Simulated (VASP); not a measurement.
# RbAlF4: NMR shieldings, part 3 of 3

Wanted: the shieldings and field gradients at the nuclei of RbAlF4. The cell has space group P4/mmm. The start is a cell from a database of measured crystal structures.

VASP 6.6.1, plane waves and PAW; the level of theory is named at each step.

So far. Step 2 (Ground state): The cell has a gap of 6.84 eV on this mesh and a pressure of -2.5 GPa, which holds the misfit of the given cell and coordinates with this functional, and any error of cutoff, mesh and data sets. Spin-orbit coupling is left out, which can shift or reorder these edges. Forces of up to 0.46 eV/Å remain in these settings, with PBE data sets under LDA.

**3. Shielding tensors (continued)**

Level of this step: chemical shifts by linear response (GIPAW), LDA; plane waves and PAW (Rb_sv, Al, F) (VASP).

OUTCAR, selected parts (step 3):

```text
The static configuration has the point symmetry D_4h.

 Found     30 irreducible k-points:

   k-points           NKPTS =     30   k-points in BZ     NKDIM =     30   number of bands    NBANDS=     26

   dimension x,y,z NGX =    28 NGY =   28 NGZ =   50
   dimension x,y,z NGXF=    56 NGYF=   56 NGZF=  100

   ENCUT  =  560.0 eV  41.16 Ry    6.42 a.u.   7.06  7.06 12.17*2*pi/ulx,y,z

   NELECT =      40.0000    total number of electrons

  Total       -1.7609963     -1.7609963     -0.6342361      0.0000000      0.0000000     -0.0000000
  in kB      -33.4255305    -33.4255305    -12.0384574      0.0000000      0.0000000     -0.0000000
  external PRESSURE =     -26.2965062 kB  Pullay stress =       0.0000000 kB

  energy-cutoff  :      560.00
  volume of cell :       84.41
      direct lattice vectors                 reciprocal lattice vectors
     3.658600000  0.000000000  0.000000000     0.273328596  0.000000000  0.000000000
     0.000000000  3.658600000  0.000000000     0.000000000  0.273328596  0.000000000
     0.000000000  0.000000000  6.306100000     0.000000000  0.000000000  0.158576616

 POSITION                                       TOTAL-FORCE (eV/Angst)
 -----------------------------------------------------------------------------------
      1.82930      1.82930      3.15305        -0.000000      0.000000      0.000000
      0.00000      0.00000      0.00000        -0.000000      0.000000      0.000000
      0.00000      0.00000      4.55931        -0.000000      0.000000     -0.426581
      0.00000      0.00000      1.74679         0.000000      0.000000      0.426581
      0.00000      1.82930      0.00000        -0.000000      0.000000      0.000000
      1.82930      0.00000      0.00000        -0.000000      0.000000      0.000000
 -----------------------------------------------------------------------------------
    total drift:                                0.000000      0.000000     -0.000000

 Electric field gradients after diagonalization (V/A^2)
 (convention: |V_zz| > |V_xx| > |V_yy|)
----------------------------------------------------------------------
 ion       V_xx      V_yy      V_zz     asymmetry (V_yy - V_xx)/ V_zz
----------------------------------------------------------------------
   1      -0.544    -0.544     1.087       0.000
   2      17.012    17.012   -34.024       0.000
   3     -28.729   -28.729    57.458       0.000
   4     -28.729   -28.729    57.458       0.000
   5     -61.088   -54.312   115.400       0.059
   6     -61.088   -54.312   115.400       0.059
----------------------------------------------------------------------

  ORBITAL MAGNETIC SUSCEPTIBILITY, excluding core contribution
 -------------------------------------------------------------
  Approximate magnetic susceptibility, pGv (10^-6 cm^3/mole)
     1        -51.802917          0.000000          0.000000
     2          0.000000        -51.802917          0.000000
     3          0.000000          0.000000        -53.422136
 -------------------------------------------------------------
  Approximate magnetic susceptibility, vGv (10^-6 cm^3/mole)
     1        -50.605034          0.000000          0.000000
     2          0.000000        -50.605034          0.000000
     3         -0.000000         -0.000000        -53.156031

  CSA tensor (J. Mason, Solid State Nucl. Magn. Reson. 2, 285 (1993))
  for chemical shielding  (including the isotropic core contribution)

  BDIR labels direction of applied magnetic field (i.e. B0)
  For BDIR==1, B0 along x-axis, etc.
  Induced field listed along cartesian directions for each BDIR
 ------------------------------------------------------------------------------------------
                 EXCLUDING G=0 CONTRIBUTION              INCLUDING G=0 CONTRIBUTION
 ------------------------------------------------------------------------------------------
  ion  BDIR            X           Y           Z                X           Y           Z
          (   iso_shield        span        skew ) (   iso_shield        span        skew )
 ------------------------------------------------------------------------------------------
    1     1    3174.2187      0.0000      0.0000        3184.0921      0.0000     -0.0000
          2       0.0000   3174.2187      0.0000           0.0000   3184.0921      0.0000
          3       0.0000     -0.0000   3115.5673          -0.0000     -0.0000   3125.7075
          (    3154.6682     58.6514     -1.0000 ) (    3164.6305     58.3845     -1.0000 )

    2     1     519.9972     -0.0000      0.0000         529.8706     -0.0000      0.0000
          2      -0.0000    519.9972      0.0000          -0.0000    529.8706      0.0000
          3      -0.0000      0.0000    567.3101          -0.0000      0.0000    577.4503
          (     535.7682     47.3129      1.0000 ) (     545.7305     47.5798      1.0000 )

    3     1     274.8146      0.0000     -0.0000         284.6880      0.0000     -0.0000
          2       0.0000    274.8146     -0.0000           0.0000    284.6880     -0.0000
          3      -0.0000     -0.0000    305.8123          -0.0000     -0.0000    315.9525
          (     285.1472     30.9976      1.0000 ) (     295.1095     31.2645      1.0000 )

    4     1     274.8146      0.0000     -0.0000         284.6880      0.0000     -0.0000
          2       0.0000    274.8146     -0.0000           0.0000    284.6880     -0.0000
          3      -0.0000      0.0000    305.8123          -0.0000      0.0000    315.9525
          (     285.1472     30.9976      1.0000 ) (     295.1095     31.2645      1.0000 )

    5     1     272.0352      0.0000     -0.0000         281.9086      0.0000     -0.0000
          2       0.0000    353.3811     -0.0000           0.0000    363.2544     -0.0000
          3      -0.0000      0.0000    279.6445          -0.0000      0.0000    289.7847
          (     301.6869     81.3458      0.8129 ) (     311.6493     81.3458      0.8064 )

    6     1     353.3811      0.0000      0.0000         363.2544      0.0000     -0.0000
          2       0.0000    272.0352      0.0000           0.0000    281.9086      0.0000
          3       0.0000      0.0000    279.6445           0.0000      0.0000    289.7847
          (     301.6869     81.3458      0.8129 ) (     311.6493     81.3458      0.8064 )
 ------------------------------------------------------------------------------------------

[... 3 parts as in an earlier step ...]

[... 2 further parts left out ...]
```

The atoms bear forces, and field gradients depend strongly on their positions.

This step gave:

* free energy (TOTEN): -35.16 eV
* Fermi energy: -1.611 eV
* pressure: -2.630 GPa
* gap on the k-mesh: 6.780 eV
* least direct gap on the k-mesh: 7.257 eV

Valence and core; the G = 0 term is that of a spherical sample. NMR shielding, by row:

```
atom  isotropic shielding (ppm)  span (ppm)    skew  isotropic shielding without the G = 0 term (ppm)
 Rb1                       3165       58.38      -1                                              3155
 Al2                      545.7       47.58       1                                             535.8
  F3                      295.1       31.26       1                                             285.1
  F4                      295.1       31.26       1                                             285.1
  F5                      311.6       81.35  0.8064                                             301.7
  F6                      311.6       81.35  0.8064                                             301.7
```

Ordered as |Vzz| ≥ |Vxx| ≥ |Vyy|, the program's way. Electric field gradients, by row:

```
atom  Vxx (V/Å²)  Vyy (V/Å²)  Vzz (V/Å²)  asymmetry
 Rb1      -0.544      -0.544       1.087          0
 Al2       17.01       17.01      -34.02          0
  F3      -28.73      -28.73       57.46          0
  F4      -28.73      -28.73       57.46          0
  F5      -61.09      -54.31       115.4      0.059
  F6      -61.09      -54.31       115.4      0.059
```

**4. What came out**

```json
{"Rb, isotropic shielding": "3164.6 ppm", "Al, isotropic shielding": "545.7 ppm", "F, isotropic shielding": "295.1, 311.6 ppm"}
```

At LDA the isotropic shieldings are Rb 3164.6 ppm; Al 545.7 ppm; F 295.1, 311.6 ppm. The widest tensor is that of F5, with a span (largest less smallest principal value) of 81.3 ppm. The largest field gradient is Vzz = 115 V/Å² at F5. Shifts were not obtained, since a shift is the shielding of a reference compound, computed alike, less these values; differences between sites of one element need no reference, and the more shielded site has the lower shift. The G = 0 term is the part set by the sample's shape, taken here for a sphere. Spin-orbit effects on the shifts of and near heavy atoms are left out. No finer mesh was run, so convergence in it isn't shown. VASP's guide advises NLSPLINE for shieldings, which this input doesn't set; the effect wasn't tested. The cell has space group P4/mmm. The atoms weren't relaxed and carry forces of up to 0.43 eV/Å at LDA in the first shielding run, so the numbers belong to the given coordinates, and a relaxation would change them.

Measured cost of the runs behind these results (VASP, LDA, RbAlF4, 6 atoms), all on 2 MPI ranks of AMD EPYC 9R45 (Zen 5), shared host:

| run | k-mesh | cutoff | wall time |
| --- | --- | --- | --- |
| SCF | 5×5×3 | 520 eV | 6.4 s |
| NMR shieldings and field gradients | 6×6×4 | 560 eV | 9 min |

[Lines on the potential files, build, host, timing and source positions are cut from VASP's logs without a mark.]

[Logs are printed without paths, hosts, clocks, repeated set-up lines and the standing remarks that a program may print on its own settings, such as how far it seeks lower states.]

[Hosts, paths, dates, database ids (printed as entryN), source tags and the programs' standing remarks are cut or masked in the printed files.]
